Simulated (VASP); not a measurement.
# LiMg2 (P-62m) in VASP: single point with PBEsol

Aim: the single point of LiMg2 with PBEsol.

Everything below comes from runs of VASP 6.6.1. Logs are shortened: lines on timing, memory, paths and dates and some standing lists are left out, and cuts for length are marked.

## 1. The cell of the first run

The structure is hexagonal, space group P-62m (No. 189). Conventional cell: a = 5.415 Å, b = 5.415 Å, c = 5.047 Å, α = 90.00°, β = 90.00°, γ = 120.00°. Li (site symmetry -6) has 9 Mg at 3.09 to 3.13 Å and 3 Li at 3.13 Å within 4.1 Å. Mg (site symmetry m2m) has 4 Li at 3.09 Å and 8 Mg at 3.10 to 3.18 Å within 4.1 Å. Within 4.1 Å of Mg (site symmetry -62m) lie 6 Mg at 3.12 Å and 6 Li at 3.13 Å.

## 2. Single point, PBEsol

The input, INCAR:

```
SYSTEM = LiMg2
PREC     = Accurate       ! precision mode
ENCUT    = 750            ! plane-wave cutoff, eV
EDIFF    = 1E-6           ! SCF threshold, eV
ISMEAR   = 1              ! smearing method
SIGMA    = 0.1            ! smearing width, eV
LREAL    = .FALSE.        ! projectors in reciprocal space
LASPH    = .TRUE.         ! aspherical terms in the spheres
NELM     = 120            ! most SCF steps
ALGO     = Normal         ! electronic algorithm
ISIF     = 2              ! what is computed and relaxed
LWAVE    = .FALSE.        ! write WAVECAR
LCHARG   = .FALSE.        ! write CHGCAR
GGA      = PS             ! functional
NBANDS   = 16             ! bands
GGA_COMPAT= .FALSE.
```

The input, KPOINTS:

```
regular mesh
0
G
  5 5 4
  0 0 0
```

The input, POSCAR:

```
LiMg2
1.0
    5.4149956300      0.0000000000      0.0000000000
   -2.7074978200      4.6895237800      0.0000000000
    0.0000000000      0.0000000000      5.0468448200
Li Mg
2 4
Direct
    0.6666666667      0.3333333333      0.5000000000
    0.3333333333      0.6666666667      0.5000000000
    0.6614563200      0.0000000000      0.0000000000
    0.3385436800      0.3385436800      0.0000000000
    0.0000000000      0.6614563200      0.0000000000
    0.0000000000      0.0000000000      0.5000000000
```

Potentials or basis: VASP PAW PBE potentials, release 64 (Li_sv, Mg).

Run with:

```sh
> cat potpaw_PBE.64/Li_sv/POTCAR potpaw_PBE.64/Mg/POTCAR > POTCAR
> mpirun -np 1 vasp_std > vasp.out
```

OUTCAR:

```text
SYSTEM = LiMg2
   PREC = Accurate
   ENCUT = 750
   EDIFF = 1E-6
   ISMEAR = 1
   LREAL = .FALSE.
   LASPH = .TRUE.
   NELM = 120
   ISIF = 2
   GGA = PS

 ion  position               nearest neighbor table
   1  0.667  0.333  0.500-   5 3.09   5 3.09   4 3.09   4 3.09   3 3.09   3 3.09   6 3.13   6 3.13
                             6 3.13
   2  0.333  0.667  0.500-   5 3.09   5 3.09   3 3.09   3 3.09   4 3.09   4 3.09   6 3.13   6 3.13
                             6 3.13
   3  0.661  0.000  0.000-   2 3.09   2 3.09   1 3.09   1 3.09   5 3.10   5 3.10   4 3.10   4 3.10
                             6 3.12   6 3.12   4 3.18   5 3.18
   4  0.339  0.339  0.000-   1 3.09   1 3.09   2 3.09   2 3.09   5 3.10   5 3.10   3 3.10   3 3.10
                             6 3.12   6 3.12   3 3.18   5 3.18
   5  0.000  0.661  0.000-   2 3.09   2 3.09   1 3.09   1 3.09   4 3.10   3 3.10   4 3.10   3 3.10
                             6 3.12   6 3.12   3 3.18   4 3.18
   6  0.000  0.000  0.500-   3 3.12   3 3.12   4 3.12   4 3.12   5 3.12   5 3.12   1 3.13   2 3.13
                             2 3.13   1 3.13   1 3.13   2 3.13

  LATTYP: Found a hexagonal cell.
 ALAT       =     5.4149956300
 C/A-ratio  =     0.9320127226

  Lattice vectors:

 A1 = (   5.4149956300,   0.0000000000,   0.0000000000)
 A2 = (  -2.7074978200,   4.6895237800,   0.0000000000)
 A3 = (   0.0000000000,   0.0000000000,   5.0468448200)

Analysis of symmetry for initial positions (statically):
=====================================================================
 Subroutine PRICEL returns:
 Original cell was already a primitive cell.

 Routine SETGRP: Setting up the symmetry group for a
 hexagonal supercell.

 Subroutine GETGRP returns: Found 12 space group operations
 (whereof 12 operations were pure point group operations)
 out of a pool of 24 trial point group operations.

The static configuration has the point symmetry D_3h.

Analysis of symmetry for dynamics (positions and initial velocities):
=====================================================================
 Subroutine PRICEL returns:
 Original cell was already a primitive cell.

 Routine SETGRP: Setting up the symmetry group for a
 hexagonal supercell.

 Subroutine GETGRP returns: Found 12 space group operations
 (whereof 12 operations were pure point group operations)
 out of a pool of 24 trial point group operations.

The dynamic configuration has the point symmetry D_3h.

 Subroutine INISYM returns: Found 12 space group operations
 (whereof 12 operations are pure point group operations),
 and found     1 'primitive' translations

----------------------------------------------------------------------------------------

                                     Primitive cell

  volume of cell :     128.1583

  direct lattice vectors                    reciprocal lattice vectors
     5.414995630  0.000000000  0.000000000     0.184672356  0.106620634  0.000000000
    -2.707497820  4.689523780  0.000000000     0.000000000  0.213241269  0.000000000
     0.000000000  0.000000000  5.046844820     0.000000000  0.000000000  0.198143600

  length of vectors
     5.414995630  5.414995635  5.046844820     0.213241269  0.213241269  0.198143600

  position of ions in fractional coordinates (direct lattice)
     0.666666667  0.333333333  0.500000000
     0.333333333  0.666666667  0.500000000
     0.661456320  0.000000000  0.000000000
     0.338543680  0.338543680  0.000000000
     0.000000000  0.661456320  0.000000000
     0.000000000  0.000000000  0.500000000

  ion indices of the primitive-cell ions
   primitive index   ion index
                 1           1
                 2           2
                 3           3
                 4           4
                 5           5
                 6           6

----------------------------------------------------------------------------------------

 KPOINTS: regular mesh

Automatic generation of k-mesh.
 Grid dimensions read from file:
 generate k-points for:    5    5    4

 Generating k-lattice:

  Cartesian coordinates                     Fractional coordinates (reciprocal lattice)
     0.036934471  0.021324127  0.000000000     0.200000000  0.000000000  0.000000000
     0.000000000  0.042648254  0.000000000     0.000000000  0.200000000  0.000000000
     0.000000000  0.000000000  0.049535900     0.000000000  0.000000000  0.250000000

  Length of vectors
     0.042648254  0.042648254  0.049535900

  Shift w.r.t. Gamma in fractional coordinates (k-lattice)
     0.000000000  0.000000000  0.000000000

 Subroutine IBZKPT returns following result:
 ===========================================

 Found     15 irreducible k-points:

 Following reciprocal coordinates:
            Coordinates               Weight
  0.000000  0.000000  0.000000      1.000000
  0.200000  0.000000  0.000000      6.000000
  0.400000  0.000000  0.000000      6.000000
  0.200000  0.200000  0.000000      6.000000
  0.400000  0.200000  0.000000      6.000000
  0.000000  0.000000  0.250000      2.000000
  0.200000  0.000000  0.250000     12.000000
  0.400000  0.000000  0.250000     12.000000
  0.200000  0.200000  0.250000     12.000000
  0.400000  0.200000  0.250000     12.000000
  0.000000  0.000000  0.500000      1.000000
  0.200000  0.000000  0.500000      6.000000
  0.400000  0.000000  0.500000      6.000000
  0.200000  0.200000  0.500000      6.000000
  0.400000  0.200000  0.500000      6.000000
   k-points           NKPTS =     15   k-points in BZ     NKDIM =     15   number of bands    NBANDS=     16
   number of dos      NEDOS =    301   number of ions     NIONS =      6
   total plane-waves  NPLWV = 110592
   dimension x,y,z NGX =    48 NGY =   48 NGZ =   48
   dimension x,y,z NGXF=    96 NGYF=   96 NGZF=   96
   ions per type =               2   4
   NGX,Y,Z   is equivalent  to a cutoff of  14.74, 14.74, 15.81 a.u.
   NGXF,Y,Z  is equivalent  to a cutoff of  29.47, 29.47, 31.62 a.u.
 SYSTEM =  LiMg2
   PREC   = accura    normal or accurate (medium, high low for compatibility)
   ISTART =      0    job   : 0-new  1-cont  2-samecut
   ICHARG =      2    charge: 1-file 2-atom 10-const
   ISPIN  =      1    spin polarized calculation?
   LNONCOLLINEAR =      F non collinear calculations
   LSORBIT =      F    spin-orbit coupling
   LASPH  =      T    aspherical Exc in radial PAW
   ENCUT  =  750.0 eV  55.12 Ry    7.42 a.u.  12.09 12.09 11.27*2*pi/ulx,y,z
   NELM   =    120;   NELMIN=  2; NELMDL= -5     # of ELM steps
   EDIFF  = 0.1E-05   stopping-criterion for ELM
   LREAL  =      F    real-space projection
   EDIFFG = 0.1E-04   stopping-criterion for IOM
   NSW    =      0    number of steps for IOM
   IBRION =     -1    ionic relax: 0-MD 1-quasi-New 2-CG
   NFREE  =      0    steps in history (QN), initial steepest desc. (CG)
   ISIF   =      2    stress and relaxation
   ISYM   =      2    0-nonsym 1-usesym 2-fastsym
   POTIM  = 0.5000    time-step for ionic-motion
   TEBEG  =    0.0;   TEEND  =   0.0 temperature during run
   PSTRESS=    0.0 pullay stress
   NELECT =      14.0000    total number of electrons
   NUPDOWN=      -1.0000    fix difference up-down
   EMIN   =  10.00;   EMAX   =-10.00  energy-range for DOS
   EFERMI =   0.00;   METHOD = LEGACY
   ISMEAR =     1;   SIGMA  =   0.10  broadening in eV -4-tet -1-fermi 0-gaus
   EFERMI_NEDOS =   21; number of points for ismear=-14 and -15
   IALGO  =     38    algorithm
   IMIX   =      4    mixing-type and parameters
     AMIX     =   0.40;   BMIX     =  1.00
     AMIX_MAG =   1.60;   BMIX_MAG =  1.00
  volume/ion in A,a.u.               =      21.36       144.14
  Fermi-wavevector in a.u.,A,eV,Ry     =   0.782592  1.478884  8.332885  0.612450
  Thomas-Fermi vector in A             =   1.886347
   LORBIT       =      0    0 simple, 1 ext, 2 COOP (PROOUT), +10 PAW based schemes
   GGA     = PS    functional components
   LHFCALC =     F    Hartree Fock is set to
   AEXX    =    0.0000 exact exchange contribution
   IVDW    =     0    specifies the selected vdW correction
   LEPSILON=     F    determine dielectric tensor
   LRPA    =     F    only Hartree local field effects (RPA)
 non-spin polarized calculation
 Methfessel and Paxton  Order N= 1 SIGMA  =   0.10
  energy-cutoff  :      750.00
  volume of cell :      128.16
 maximum number of plane-waves:      6001
   NGX = 25   NGY = 25   NGZ = 23

 number of electron      13.9999998 magnetization

 Free energy of the ion-electron system (eV)
  ---------------------------------------------------
  ext. energy  EPLUGINS =         0.00000000
  ---------------------------------------------------
  free energy    TOTEN  =       -11.01369689 eV

  energy without entropy =      -11.01318641  energy(sigma->0) =      -11.01352673

 E-fermi :   2.0127     XC(G=0):  -8.1861

 val. band max:        1.9761338944   @ k =   0.4000   0.2000   0.2500
 cond. band min:       2.0958816250   @ k =   0.2000   0.2000   0.2500
 fundamental gap:      0.1197477306
 Fermi energy:         2.0126728194

 k-point     1 :       0.0000    0.0000    0.0000
  band No.  band energies     occupation
      1     -43.6030      2.00000
      2     -43.5953      2.00000
      3      -4.1521      2.00000
      4       0.9374      2.00000
      5       1.7031      2.00011
      6       1.9583      1.78633
[... 8 lines left out ...]
     15       7.2251      0.00000
     16       7.2405      0.00000

 k-point     2 :       0.2000    0.0000    0.0000
  band No.  band energies     occupation
      1     -43.6024      2.00000
      2     -43.5960      2.00000
      3      -3.8971      2.00000
      4      -0.0600      2.00000
      5       1.0609      2.00000
      6       1.1912      2.00000
[... 8 lines left out ...]
     15       6.6250      0.00000
     16       6.8127      0.00000
[... 216 lines left out ...]
      5       0.0487      2.00000
      6       0.1938      2.00000
[... 8 lines left out ...]
     15       8.2418      0.00000
     16       8.3303      0.00000

 k-point    15 :       0.4000    0.2000    0.5000
  band No.  band energies     occupation
      1     -43.6000      2.00000
      2     -43.5984      2.00000
      3      -1.5203      2.00000
      4      -1.3811      2.00000
      5      -0.9063      2.00000
      6      -0.1321      2.00000
[... 8 lines left out ...]
     15       9.2312      0.00000
     16       9.4198      0.00000

------------------------ aborting loop because EDIFF is reached ----------------------------------------

  FORCE on cell =-STRESS in cart. coord.  units (eV):
  Direction    XX          YY          ZZ          XY          YZ          ZX
  --------------------------------------------------------------------------------------
  -------------------------------------------------------------------------------------
  Total        0.0320900      0.0320900     -0.5581257     -0.0000000     -0.0000000      0.0000000
  in kB        0.4011751      0.4011751     -6.9774353     -0.0000000     -0.0000000      0.0000000
  external PRESSURE =      -2.0583617 kB  Pullay stress =       0.0000000 kB

 VOLUME and BASIS-vectors are now :
 -----------------------------------------------------------------------------
  energy-cutoff  :      750.00
  volume of cell :      128.16
      direct lattice vectors                 reciprocal lattice vectors
     5.414995630  0.000000000  0.000000000     0.184672356  0.106620634  0.000000000
    -2.707497820  4.689523780  0.000000000     0.000000000  0.213241269  0.000000000
     0.000000000  0.000000000  5.046844820     0.000000000  0.000000000  0.198143600

 POSITION                                       TOTAL-FORCE (eV/Angst)
 -----------------------------------------------------------------------------------
      2.70750      1.56317      2.52342         0.000000      0.000000     -0.000000
     -0.00000      3.12635      2.52342         0.000000      0.000000     -0.000000
      3.58178      0.00000      0.00000        -0.031628      0.000000      0.000000
      0.91661      1.58761      0.00000         0.015814      0.027391     -0.000000
     -1.79089      3.10192      0.00000         0.015814     -0.027391      0.000000
      0.00000      0.00000      2.52342         0.000000      0.000000     -0.000000
 -----------------------------------------------------------------------------------
    total drift:                                0.000000      0.000000      0.000000

  FREE ENERGIE OF THE ION-ELECTRON SYSTEM (eV)
  ---------------------------------------------------
  free  energy   TOTEN  =       -11.0136968870 eV

  energy  without entropy=      -11.0131864108  energy(sigma->0) =      -11.01352673
```

It took 41 s on 1 thread of Intel Xeon 8481C, shared host; peak memory 0.34 GiB.

What came out:

```yaml
Free_energy: -11.0137 eV
Pressure: -0.2 GPa
Largest_force: 0.032 eV/Å
Band_gap_on_the_k_mesh: zero (bands 7 and 8 overlap by 2.07 eV)
```

Forces on the atoms (eV/Å):
```
Li   0.000  0.000  0.000
Li   0.000  0.000  0.000
Mg  -0.032  0.000  0.000
Mg   0.016  0.027  0.000
Mg   0.016 -0.027  0.000
Mg   0.000  0.000  0.000
```

Stress tensor (GPa, compression positive):
```
 0.04  0.00  0.00
 0.00  0.04  0.00
 0.00  0.00 -0.70
```

Caveat: the PAW data sets were made with another functional, which shifts forces and pressure a little.

The gap in the log of VASP goes by the Fermi energy; the results here count the filled bands.